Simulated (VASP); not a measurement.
# ScZn (Pm-3m) in VASP: a series of runs

Runs on ScZn. Level: r2SCAN. Tasks: single point, relaxation of cell and atoms, relaxation of the atoms.

All numbers are computed with VASP 6.6.1; they aren't measurements. Logs are shortened: lines on timing, memory, paths and dates and some standing lists are left out, and cuts for length are marked.

## Step 1: The cell of the first run

It takes space group Pm-3m (No. 221, cubic). The conventional cell has a = 3.398 Å, b = 3.398 Å, c = 3.398 Å, α = 90.00°, β = 90.00°, γ = 90.00°. Sc (site symmetry m-3m) has 8 Zn at 2.94 Å and 6 Sc at 3.40 Å within 3.9 Å. Within 3.9 Å of Zn (site symmetry m-3m) lie 8 Sc at 2.94 Å and 6 Zn at 3.40 Å.

## Step 2: Single point, r2SCAN

POSCAR

```
ScZn
1.0
    3.3980587100      0.0000000000      0.0000000000
    0.0000000000      3.3980587100      0.0000000000
    0.0000000000      0.0000000000      3.3980587100
Sc Zn
1 1
Direct
    0.0000000000      0.0000000000      0.0000000000
    0.5000000000      0.5000000000      0.5000000000
```

INCAR.step1

```
PREC     = Accurate       # precision mode
ENCUT    = 520            # plane-wave cutoff, eV
ISMEAR   = -1             # smearing method
SIGMA    = 0.1            # smearing width, eV
LREAL    = F              # projectors in reciprocal space
LASPH    = T              # aspherical terms in the spheres
NELM     = 80             # most SCF steps
NBANDS   = 18             # bands
GGA      = PE             # functional
ALGO     = Normal         # electronic algorithm
EDIFF    = 1E-4           # SCF threshold, eV
LWAVE    = T              # write WAVECAR
LCHARG   = F              # write CHGCAR
```

INCAR.step2

```
PREC     = Accurate       # precision mode
ENCUT    = 520            # plane-wave cutoff, eV
EDIFF    = 1E-6           # SCF threshold, eV
ISMEAR   = -1             # smearing method
SIGMA    = 0.1            # smearing width, eV
LREAL    = F              # projectors in reciprocal space
LASPH    = T              # aspherical terms in the spheres
NELM     = 80             # most SCF steps
ALGO     = Normal         # electronic algorithm
ISIF     = 2              # what is computed and relaxed
LWAVE    = F              # write WAVECAR
LCHARG   = F              # write CHGCAR
METAGGA  = R2SCAN         # meta-GGA
LMIXTAU  = T            
NBANDS   = 18             # bands
ISTART   = 1
```

KPOINTS

```
regular mesh
0
Gamma
  10 10 10
```

Potentials or basis: VASP PAW PBE potentials, release 64 (Sc_sv, Zn).

Command:

```
$ cat potpaw_PBE.64/Sc_sv/POTCAR potpaw_PBE.64/Zn/POTCAR > POTCAR
$ cp INCAR.step1 INCAR
$ mpirun -np 1 vasp_std > vasp.out
$ cp INCAR.step2 INCAR
$ mpirun -np 1 vasp_std > vasp.out
```

OUTCAR:

```text
PREC = Accurate
   ENCUT = 520
   EDIFF = 1E-6
   ISMEAR = -1
   LREAL = F
   LASPH = T
   NELM = 80
   ISIF = 2
   METAGGA = R2SCAN
   ISTART = 1

 ion  position               nearest neighbor table
   1  0.000  0.000  0.000-   2 2.94   2 2.94   2 2.94   2 2.94   2 2.94   2 2.94   2 2.94   2 2.94

   2  0.500  0.500  0.500-   1 2.94   1 2.94   1 2.94   1 2.94   1 2.94   1 2.94   1 2.94   1 2.94

  LATTYP: Found a simple cubic cell.
 ALAT       =     3.3980587100

  Lattice vectors:

 A1 = (   3.3980587100,   0.0000000000,   0.0000000000)
 A2 = (   0.0000000000,   3.3980587100,   0.0000000000)
 A3 = (   0.0000000000,   0.0000000000,   3.3980587100)

Analysis of symmetry for initial positions (statically):
=====================================================================
 Subroutine PRICEL returns:
 Original cell was already a primitive cell.

 Routine SETGRP: Setting up the symmetry group for a
 simple cubic supercell.

 Subroutine GETGRP returns: Found 48 space group operations
 (whereof 48 operations were pure point group operations)
 out of a pool of 48 trial point group operations.

The static configuration has the point symmetry O_h .

Analysis of symmetry for dynamics (positions and initial velocities):
=====================================================================
 Subroutine PRICEL returns:
 Original cell was already a primitive cell.

 Routine SETGRP: Setting up the symmetry group for a
 simple cubic supercell.

 Subroutine GETGRP returns: Found 48 space group operations
 (whereof 48 operations were pure point group operations)
 out of a pool of 48 trial point group operations.

The dynamic configuration has the point symmetry O_h .

 Subroutine INISYM returns: Found 48 space group operations
 (whereof 48 operations are pure point group operations),
 and found     1 'primitive' translations

----------------------------------------------------------------------------------------

                                     Primitive cell

  volume of cell :      39.2367

  direct lattice vectors                    reciprocal lattice vectors
     3.398058710  0.000000000  0.000000000     0.294285675  0.000000000  0.000000000
     0.000000000  3.398058710  0.000000000     0.000000000  0.294285675  0.000000000
     0.000000000  0.000000000  3.398058710     0.000000000  0.000000000  0.294285675

  length of vectors
     3.398058710  3.398058710  3.398058710     0.294285675  0.294285675  0.294285675

  position of ions in fractional coordinates (direct lattice)
     0.000000000  0.000000000  0.000000000
     0.500000000  0.500000000  0.500000000

  ion indices of the primitive-cell ions
   primitive index   ion index
                 1           1
                 2           2

----------------------------------------------------------------------------------------

 KPOINTS: regular mesh

Automatic generation of k-mesh.
 Grid dimensions read from file:
 generate k-points for:   10   10   10

 Generating k-lattice:

  Cartesian coordinates                     Fractional coordinates (reciprocal lattice)
     0.029428567  0.000000000  0.000000000     0.100000000  0.000000000  0.000000000
     0.000000000  0.029428567  0.000000000     0.000000000  0.100000000  0.000000000
     0.000000000  0.000000000  0.029428567     0.000000000  0.000000000  0.100000000

  Length of vectors
     0.029428567  0.029428567  0.029428567

  Shift w.r.t. Gamma in fractional coordinates (k-lattice)
     0.000000000  0.000000000  0.000000000

 Subroutine IBZKPT returns following result:
 ===========================================

 Found     56 irreducible k-points:

 Following reciprocal coordinates:
            Coordinates               Weight
  0.000000  0.000000  0.000000      1.000000
  0.100000  0.000000  0.000000      6.000000
  0.200000  0.000000  0.000000      6.000000
  0.300000  0.000000  0.000000      6.000000
  0.400000  0.000000  0.000000      6.000000
  0.500000  0.000000  0.000000      3.000000
[... 16 lines left out ...]
  0.200000  0.100000  0.100000     24.000000
  0.300000  0.100000  0.100000     24.000000
 [... further k-points ...]
   k-points           NKPTS =     56   k-points in BZ     NKDIM =     56   number of bands    NBANDS=     18
   number of dos      NEDOS =    301   number of ions     NIONS =      2
   total plane-waves  NPLWV =  21952
   dimension x,y,z NGX =    28 NGY =   28 NGZ =   28
   dimension x,y,z NGXF=    56 NGYF=   56 NGZF=   56
   ions per type =               1   1
   NGX,Y,Z   is equivalent  to a cutoff of  13.70, 13.70, 13.70 a.u.
   NGXF,Y,Z  is equivalent  to a cutoff of  27.40, 27.40, 27.40 a.u.
 SYSTEM =  unknown system
   PREC   = accura    normal or accurate (medium, high low for compatibility)
   ISTART =      1    job   : 0-new  1-cont  2-samecut
   ICHARG =      0    charge: 1-file 2-atom 10-const
   ISPIN  =      1    spin polarized calculation?
   LNONCOLLINEAR =      F non collinear calculations
   LSORBIT =      F    spin-orbit coupling
   LASPH  =      T    aspherical Exc in radial PAW
   ENCUT  =  520.0 eV  38.22 Ry    6.18 a.u.   6.32  6.32  6.32*2*pi/ulx,y,z
   NELM   =     80;   NELMIN=  2; NELMDL=  0     # of ELM steps
   EDIFF  = 0.1E-05   stopping-criterion for ELM
   LREAL  =      F    real-space projection
   EDIFFG = 0.1E-04   stopping-criterion for IOM
   NSW    =      0    number of steps for IOM
   IBRION =     -1    ionic relax: 0-MD 1-quasi-New 2-CG
   NFREE  =      0    steps in history (QN), initial steepest desc. (CG)
   ISIF   =      2    stress and relaxation
   ISYM   =      2    0-nonsym 1-usesym 2-fastsym
   POTIM  = 0.5000    time-step for ionic-motion
   TEBEG  =    0.0;   TEEND  =   0.0 temperature during run
   PSTRESS=    0.0 pullay stress
   NELECT =      23.0000    total number of electrons
   NUPDOWN=      -1.0000    fix difference up-down
   EMIN   =  10.00;   EMAX   =-10.00  energy-range for DOS
   EFERMI =   0.00;   METHOD = LEGACY
   ISMEAR =    -1;   SIGMA  =   0.10  broadening in eV -4-tet -1-fermi 0-gaus
   EFERMI_NEDOS =   21; number of points for ismear=-14 and -15
   IALGO  =     38    algorithm
   IMIX   =      4    mixing-type and parameters
     AMIX     =   0.40;   BMIX     =  1.00
     AMIX_MAG =   1.60;   BMIX_MAG =  1.00
  volume/ion in A,a.u.               =      19.62       132.39
  Fermi-wavevector in a.u.,A,eV,Ry     =   1.370103  2.589119 25.540616  1.877182
  Thomas-Fermi vector in A             =   2.495919
   LORBIT       =      0    0 simple, 1 ext, 2 COOP (PROOUT), +10 PAW based schemes
   METAGGA = R2SCAN    functional components
   LHFCALC =     F    Hartree Fock is set to
   AEXX    =    0.0000 exact exchange contribution
   IVDW    =     0    specifies the selected vdW correction
   LEPSILON=     F    determine dielectric tensor
   LRPA    =     F    only Hartree local field effects (RPA)
 non-spin polarized calculation
  energy-cutoff  :      520.00
  volume of cell :       39.24
 maximum number of plane-waves:      1082
 NGX is ok and might be reduce to    28
   NGX = 13   NGY = 13   NGZ = 13

 number of electron      22.9999990 magnetization

 Free energy of the ion-electron system (eV)
  ---------------------------------------------------
  ext. energy  EPLUGINS =         0.00000000
  ---------------------------------------------------
  free energy    TOTEN  =       -21.10013849 eV

  energy without entropy =      -21.04877156  energy(sigma->0) =      -21.07445503

 E-fermi :   3.4208     XC(G=0): -11.4827

 val. band max:        3.4012094548   @ k =   0.2000   0.2000   0.1000
 cond. band min:       3.4859614773   @ k =   0.3000   0.2000   0.2000
 fundamental gap:      0.0847520225
 Fermi energy:         3.4207670169

 k-point     1 :       0.0000    0.0000    0.0000
  band No.  band energies     occupation
      1     -48.5667      2.00000
      2     -26.1403      2.00000
      3     -26.1403      2.00000
      4     -26.1403      2.00000
      5      -4.5074      2.00000
      6      -3.9875      2.00000
[... 10 lines left out ...]
     17       8.8434      0.00000
     18       8.8434      0.00000

 k-point     2 :       0.1000    0.0000    0.0000
  band No.  band energies     occupation
      1     -48.5655      2.00000
      2     -26.1554      2.00000
      3     -26.1391      2.00000
      4     -26.1391      2.00000
      5      -4.3586      2.00000
      6      -3.9798      2.00000
[... 10 lines left out ...]
     17       9.2628      0.00000
     18       9.2628      0.00000

 k-point     3 :       0.2000    0.0000    0.0000
  band No.  band energies     occupation
      1     -48.5623      2.00000
      2     -26.1946      2.00000
      3     -26.1357      2.00000
      4     -26.1357      2.00000
      5      -4.0164      2.00000
      6      -3.9597      2.00000
[... 10 lines left out ...]
     17      10.2152      0.00000
     18      10.2152      0.00000

 k-point     4 :       0.3000    0.0000    0.0000
  band No.  band energies     occupation
      1     -48.5583      2.00000
      2     -26.2427      2.00000
      3     -26.1316      2.00000
      4     -26.1316      2.00000
      5      -3.9348      2.00000
      6      -3.9087      2.00000
[... 10 lines left out ...]
     17      11.4169      0.00000
     18      11.4169      0.00000

 k-point     5 :       0.4000    0.0000    0.0000
  band No.  band energies     occupation
      1     -48.5552      2.00000
      2     -26.2812      2.00000
      3     -26.1282      2.00000
      4     -26.1282      2.00000
      5      -3.9146      2.00000
      6      -3.8605      2.00000
[... 10 lines left out ...]
     17      12.7534      0.00000
     18      12.7534      0.00000

 k-point     6 :       0.5000    0.0000    0.0000
  band No.  band energies     occupation
      1     -48.5539      2.00000
      2     -26.2959      2.00000
      3     -26.1269      2.00000
      4     -26.1269      2.00000
      5      -3.9069      2.00000
      6      -3.8435      2.00000
[... 307 lines left out ...]
 k-point    21 :       0.5000    0.5000    0.0000
  band No.  band energies     occupation
      1     -48.5417      2.00000
      2     -26.2729      2.00000
      3     -26.2729      2.00000
      4     -26.1129      2.00000
      5      -4.0032      2.00000
      6      -3.9118      2.00000
[... 10 lines left out ...]
     17       8.6287      0.00000
     18       9.5347      0.00000

 k-point    22 :       0.1000    0.1000    0.1000
  band No.  band energies     occupation
      1     -48.5630      2.00000
      2     -26.1545      2.00000
      3     -26.1518      2.00000
      4     -26.1518      2.00000
      5      -4.0748      2.00000
      6      -3.9441      2.00000
[... 10 lines left out ...]
     17       8.8909      0.00000
     18       8.9492      0.00000

 k-point    23 :       0.2000    0.1000    0.1000
  band No.  band energies     occupation
      1     -48.5599      2.00000
      2     -26.1915      2.00000
      3     -26.1498      2.00000
      4     -26.1483      2.00000
      5      -3.9271      2.00000
      6      -3.9137      2.00000
[... 10 lines left out ...]
     17       9.5696      0.00000
     18       9.7425      0.00000

 k-point    24 :       0.3000    0.1000    0.1000
  band No.  band energies     occupation
      1     -48.5560      2.00000
      2     -26.2390      2.00000
      3     -26.1452      2.00000
      4     -26.1440      2.00000
      5      -3.9059      2.00000
      6      -3.8620      2.00000
[... 10 lines left out ...]
     17      10.3744      0.00000
     18      10.7143      0.00000

 [... further k-points ...]
[... 5 lines left out ...]
  --------------------------------------------------------------------------------------
  -------------------------------------------------------------------------------------
  Total       -0.9926242     -0.9926242     -0.9926242      0.0000000     -0.0000000     -0.0000000
  in kB      -40.5324449    -40.5324449    -40.5324449      0.0000000     -0.0000000     -0.0000000
  external PRESSURE =     -40.5324449 kB  Pullay stress =       0.0000000 kB

 VOLUME and BASIS-vectors are now :
 -----------------------------------------------------------------------------
  energy-cutoff  :      520.00
  volume of cell :       39.24
      direct lattice vectors                 reciprocal lattice vectors
     3.398058710  0.000000000  0.000000000     0.294285675  0.000000000  0.000000000
     0.000000000  3.398058710  0.000000000     0.000000000  0.294285675  0.000000000
     0.000000000  0.000000000  3.398058710     0.000000000  0.000000000  0.294285675

 POSITION                                       TOTAL-FORCE (eV/Angst)
 -----------------------------------------------------------------------------------
      0.00000      0.00000      0.00000         0.000000      0.000000      0.000000
      1.69903      1.69903      1.69903         0.000000      0.000000      0.000000
 -----------------------------------------------------------------------------------
    total drift:                                0.000000      0.000000      0.000000

  FREE ENERGIE OF THE ION-ELECTRON SYSTEM (eV)
  ---------------------------------------------------
  free  energy   TOTEN  =       -21.1001384920 eV

  energy  without entropy=      -21.0487715590  energy(sigma->0) =      -21.07445503
```

It took 63 s on 1 thread of Intel Xeon 6975P-C (Granite Rapids), shared host; peak memory 0.19 GiB.

What came out:

```
Free energy : -21.1001 eV
Pressure    : -4.1 GPa
```

Caveat: the PAW data sets were made with another functional, which shifts forces and pressure a little.

(Continued in part 2 of 3.)
